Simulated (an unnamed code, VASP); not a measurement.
# CaMoO4 (I4_1/a): VASP beside the unnamed code

Wanted: the spread between two codes on one cell, functional and k mesh. The cell is taken from a series of runs on this material, whose earlier steps may have relaxed, scaled, displaced or heated it; both programs get it as it stands.

Main program and level: unnamed code; plane waves, with VASP 6.6.1 beside it; PBE0 form with 24.5 % exact exchange.

## 1. The starting structure

The structure is tetragonal, space group I4_1/a (No. 88). The conventional cell has a = 5.205 Å, b = 5.205 Å, c = 11.305 Å, α = 90.00°, β = 90.00°, γ = 90.00°. Nearest to Ca lie 8 O at 2.43 to 2.46 Å. Nearest to Mo lie 4 O at 1.76 Å. Nearest to O lie 1 Mo at 1.76 Å and 2 Ca at 2.43 to 2.46 Å. Farther neighbours and most contacts between anions are not listed.

## 2. VASP: single point, PBE0 form with 24.5 % exact exchange

A single point takes one fixed geometry, so differences don't come from the geometry; what else differs is listed under the comparison.

Lines of VASP's logs that name or quote its potential files are left out.

The run reads the wave functions of an earlier VASP run, which isn't shown here.

INCAR

```
SYSTEM = CaMoO4
PREC = Accurate
ENCUT = 520
EDIFF = 1E-06
NELM = 100
ISMEAR = 0
SIGMA = 0.01
LREAL = .FALSE.
ALGO = Normal
LHFCALC = .TRUE.
AEXX = 0.245
GGA = PE
LASPH = .TRUE.
NBANDS = 60
PRECFOCK = Fast
LORBIT = 11
LWAVE = .FALSE.
LCHARG = .FALSE.
NCORE = 8
ISIF = 2
```

POSCAR

```
CaMoO4
1.0
   -2.6026654850      2.6026654850      5.6524874800
    2.6026654850     -2.6026654850      5.6524874800
    2.6026654867      2.6026654867     -5.6524874800
Ca Mo O
2 2 8
Direct
    0.5000300000      0.5000100000      0.9999700000
    0.2499700000      0.7499900000      0.5000300000
    0.9999700000      0.9999300000      0.9999400000
    0.7500300000      0.2500700000      0.5000600000
    0.1577200000      0.7665400000      0.0931700000
    0.8145400000      0.4077200000      0.8911500000
    0.5165900000      0.9234900000      0.1089100000
    0.6733900000      0.0645000000      0.9067800000
    0.0766100000      0.1855000000      0.5932200000
    0.2334100000      0.3265100000      0.3910900000
    0.5922800000      0.4834600000      0.4068300000
    0.9354600000      0.8422800000      0.6088500000
```

KPOINTS

```
Automatic mesh
0
Gamma
2 2 3
0 0 0
```

The projector-augmented-wave data sets are Ca_sv, Mo_sv and O (PBE family, release 64).

Command:

```
$ mpirun -np 8 vasp_std
```

Numbers of over 12 decimals in the logs are rounded to 6 here.

Output:

```text
[banner, memory and clock lines left out]
running    8 mpi-ranks, on    1 nodes
 distrk:  each k-point on    8 cores,    1 groups
 distr:  one band on    8 cores,    1 groups

 POSCAR found type information on POSCAR CaMoO
 POSCAR found :  3 types and      12 ions
|                                                                             |
|           W    W    AA    RRRRR   N    N  II  N    N   GGGG   !!!           |
|           W    W   A  A   R    R  NN   N  II  NN   N  G    G  !!!           |
|           W    W  A    A  R    R  N N  N  II  N N  N  G       !!!           |
|           W WW W  AAAAAA  RRRRR   N  N N  II  N  N N  G  GGG   !            |
|           WW  WW  A    A  R   R   N   NN  II  N   NN  G    G                |
|           W    W  A    A  R    R  N    N  II  N    N   GGGG   !!!           |
|                                                                             |
|     For optimal performance we recommend to set                             |
|       NCORE = 2 up to number-of-cores-per-socket                            |
|     NCORE specifies how many cores store one orbital (NPAR=cpu/NCORE).      |
|     This setting can greatly improve the performance of VASP for DFT.       |
|     The default, NCORE=1 might be grossly inefficient on modern             |
|     multi-core architectures or massively parallel machines. Do your        |
|     Unfortunately you need to use the default for GW and RPA                |
|     calculations (for HF NCORE is supported but not extensively tested      |
|     yet).                                                                   |
|                                                                             |

 LDA part: xc-table for (Slater+PW92), standard interpolation
|                                                                             |
|           W    W    AA    RRRRR   N    N  II  N    N   GGGG   !!!           |
|           W    W   A  A   R    R  NN   N  II  NN   N  G    G  !!!           |
|           W    W  A    A  R    R  N N  N  II  N N  N  G       !!!           |
|           W WW W  AAAAAA  RRRRR   N  N N  II  N  N N  G  GGG   !            |
|           WW  WW  A    A  R   R   N   NN  II  N   NN  G    G                |
|           W    W  A    A  R    R  N    N  II  N    N   GGGG   !!!           |
|                                                                             |
|     Your reciprocal lattice and k-lattice belong to different lattice       |
|     classes:                                                                |
|                                                                             |
|        The reciprocal lattice is body-centered tetragonal,                  |
|        whereas your k-lattice is base-centered monoclinic.                  |
|                                                                             |
|     Results are often still useful ...                                      |
|                                                                             |

 found WAVECAR, reading the header
 POSCAR, INCAR and KPOINTS ok, starting setup
 FFT: planning ... GRIDC
 FFT: planning ... GRID_SOFT
 FFT: planning ... GRID
 reading WAVECAR
 the WAVECAR file was read successfully
 initial charge from wavefunction
 entering main loop
       N       E                     dE             d eps       ncg     rms          rms(c)
DAV:   1    -0.122888800702E+03   -0.12289E+03   -0.22836E+00  1028   0.101E+01    0.734E+00
DAV:   2    -0.122729413143E+03    0.15939E+00   -0.56310E-01  1072   0.532E+00    0.164E+00
DAV:   3    -0.122759784858E+03   -0.30372E-01   -0.63544E-02  1116   0.144E+00    0.959E-01
DAV:   4    -0.122750639529E+03    0.91453E-02   -0.19490E-02  1068   0.962E-01    0.284E-01
DAV:   5    -0.122751453289E+03   -0.81376E-03   -0.36090E-03  1216   0.318E-01    0.279E-01
DAV:   6    -0.122750742743E+03    0.71055E-03   -0.99547E-04  1144   0.225E-01    0.950E-02
DAV:   7    -0.122750730914E+03    0.11829E-04   -0.32595E-04  1328   0.851E-02    0.844E-02
DAV:   8    -0.122750686995E+03    0.43919E-04   -0.74182E-05  1224   0.554E-02    0.327E-02
DAV:   9    -0.122750683043E+03    0.39522E-05   -0.18406E-05  1188   0.215E-02    0.181E-02
DAV:  10    -0.122750680300E+03    0.27431E-05   -0.45123E-06  1008   0.127E-02    0.146E-02
DAV:  11    -0.122750680546E+03   -0.24671E-06   -0.13760E-06   688   0.642E-03
   1 F= -.12275068E+03 E0= -.12275068E+03  d E =-.475497-116
```

From OUTCAR (step 2):

```text
ion  position               nearest neighbor table
   1  0.500  0.500  1.000-   6 2.43   9 2.43   7 2.43  11 2.43  10 2.46  12 2.46   5 2.46   8 2.46

  LATTYP: Found a body centered tetragonal cell.
 ALAT       =     5.2053309717
 C/A-ratio  =     2.1718071380

 Subroutine GETGRP returns: Found  2 space group operations
 (whereof  1 operations were pure point group operations)

The static configuration has the point symmetry C_1 .
 The point group associated with its full space group is S_2 .

 Found      8 irreducible k-points:

   k-points           NKPTS =      8   k-points in BZ     NKDIM =     12   number of bands    NBANDS=     60

   dimension x,y,z NGX =    50 NGY =   50 NGZ =   50
   dimension x,y,z NGXF=   100 NGYF=  100 NGZF=  100

   ENCUT  =  520.0 eV  38.22 Ry    6.18 a.u.  12.54 12.54 12.54*2*pi/ulx,y,z

   NELECT =      96.0000    total number of electrons

 k-points in reciprocal lattice and weights: Automatic mesh
   0.00000000  0.00000000  0.00000000       0.083
   0.50000000 -0.00000000 -0.00000000       0.083
  -0.00000000  0.50000000 -0.00000000       0.083
   0.50000000  0.50000000  0.00000000       0.083
   0.00000000  0.00000000  0.33333333       0.167
   0.50000000  0.00000000  0.33333333       0.167
   0.00000000  0.50000000  0.33333333       0.167
   0.50000000  0.50000000  0.33333333       0.167

  exchange ACFDT corr.  =         0.00000000  see jH, gK, PRB 81, 115126

 average (electrostatic) potential at core
       1 -38.5136       2 -38.5136       3 -73.7671       4 -73.7671       5 -64.5157
       6 -64.5162       7 -64.5174       8 -64.5156       9 -64.5156      10 -64.5174
      11 -64.5157      12 -64.5162

 E-fermi :   1.3033

 k-point     1 :       0.0000    0.0000    0.0000
  band No.  band energies     occupation
    ...
     44      -0.0696      2.00000
     45       0.4531      2.00000
     46       0.7934      2.00000
     47       1.1402      2.00000
     48       1.1420      2.00000
     49       6.9158      0.00000
     50       7.3672      0.00000
     51       7.7129      0.00000
     52       7.7792      0.00000
     53       9.2701      0.00000
    ...

 k-point     2 :       0.5000   -0.0000   -0.0000
  band No.  band energies     occupation
    ...
     44       0.3746      2.00000
     45       0.5045      2.00000
     46       0.5752      2.00000
     47       0.8114      2.00000
     48       0.8770      2.00000
     49       7.3127      0.00000
     50       7.4987      0.00000
     51       7.5612      0.00000
     52       7.7714      0.00000
     53       9.1554      0.00000
    ...

 k-point     3 :      -0.0000    0.5000   -0.0000
  band No.  band energies     occupation
    ...
     44       0.3741      2.00000
     45       0.5049      2.00000
     46       0.5740      2.00000
     47       0.8110      2.00000
     48       0.8773      2.00000
     49       7.3127      0.00000
     50       7.4990      0.00000
     51       7.5607      0.00000
     52       7.7715      0.00000
     53       9.1571      0.00000
    ...

  Total        2.4987730      2.5048026      2.8234195      0.0059875      0.0059932      0.0000224
  in kB       26.1397294     26.2028051     29.5358645      0.0626354      0.0626946      0.0002346
  external PRESSURE =      27.2927997 kB  Pullay stress =       0.0000000 kB

  energy-cutoff  :      520.00
  volume of cell :      153.16
      direct lattice vectors                 reciprocal lattice vectors
    -2.602665485  2.602665485  5.652487480    -0.000000000  0.192110743  0.088456631
     2.602665485 -2.602665485  5.652487480     0.192110743 -0.000000000  0.088456631
     2.602665487  2.602665487 -5.652487480     0.192110743  0.192110743  0.000000000

 POSITION                                       TOTAL-FORCE (eV/Angst)
 -----------------------------------------------------------------------------------
      2.60254      2.60264      0.00040         0.000309     -0.000347     -0.000565
      2.60280      0.00003      2.82585        -0.000309      0.000347      0.000565
      2.60241      2.60261      5.65226         0.002503     -0.001530     -0.000471
      0.00026      2.60272      2.82647        -0.002503      0.001530      0.000471
      1.82705     -1.34206      4.69773        -0.057411      0.066648     -0.085570
      1.26055      3.37818      1.87160         0.068110      0.057976     -0.084724
      1.34248     -0.77557      7.52442        -0.064742     -0.059341     -0.085108
      0.77531      3.94478     -0.95465         0.057039     -0.066734     -0.084484
      1.82736      1.26055     -1.87160        -0.057039      0.066734      0.084484
      1.26018      0.77557      0.95431         0.064742      0.059341      0.085108
      0.77562      1.34206      3.78101         0.057411     -0.066648      0.085570
      1.34212      1.82715      6.60714        -0.068110     -0.057976      0.084724
 -----------------------------------------------------------------------------------
    total drift:                               -0.000001      0.000001      0.000000

  FREE ENERGIE OF THE ION-ELECTRON SYSTEM (eV)
  ---------------------------------------------------
  free  energy   TOTEN  =      -122.7506805465 eV

  energy  without entropy=     -122.7506805465  energy(sigma->0) =     -122.75068055

 total charge
# of ion       s       p       d       tot
------------------------------------------
    1        2.018   5.869   0.186   8.074
    2        2.018   5.869   0.186   8.074
    3        2.487   6.397   3.967  12.851
    4        2.487   6.397   3.967  12.851
    5        1.587   3.507   0.000   5.094
    6        1.587   3.507   0.000   5.094
    7        1.587   3.507   0.000   5.094
    8        1.587   3.507   0.000   5.094
    9        1.587   3.507   0.000   5.094
   10        1.587   3.507   0.000   5.094
   11        1.587   3.507   0.000   5.094
   12        1.587   3.507   0.000   5.094
--------------------------------------------------
tot         21.710  52.585   8.307  82.602

[... 3 further parts left out ...]
```

The run ends at a pressure of 2.73 GPa, with forces up to 0.12 eV/Å.

[end of part 1 of 2]

[Lines on the potential files, build, host, timing and source positions are cut from VASP's logs without a mark.]

[Logs are printed without paths, hosts, clocks, repeated set-up lines and the standing remarks that a program may print on its own settings, such as how far it seeks lower states.]

[Hosts, paths, dates, database ids (printed as entryN), source tags and the programs' standing remarks are cut or masked in the printed files.]

[VASP runs that did not converge can be left out without a line of their own.]
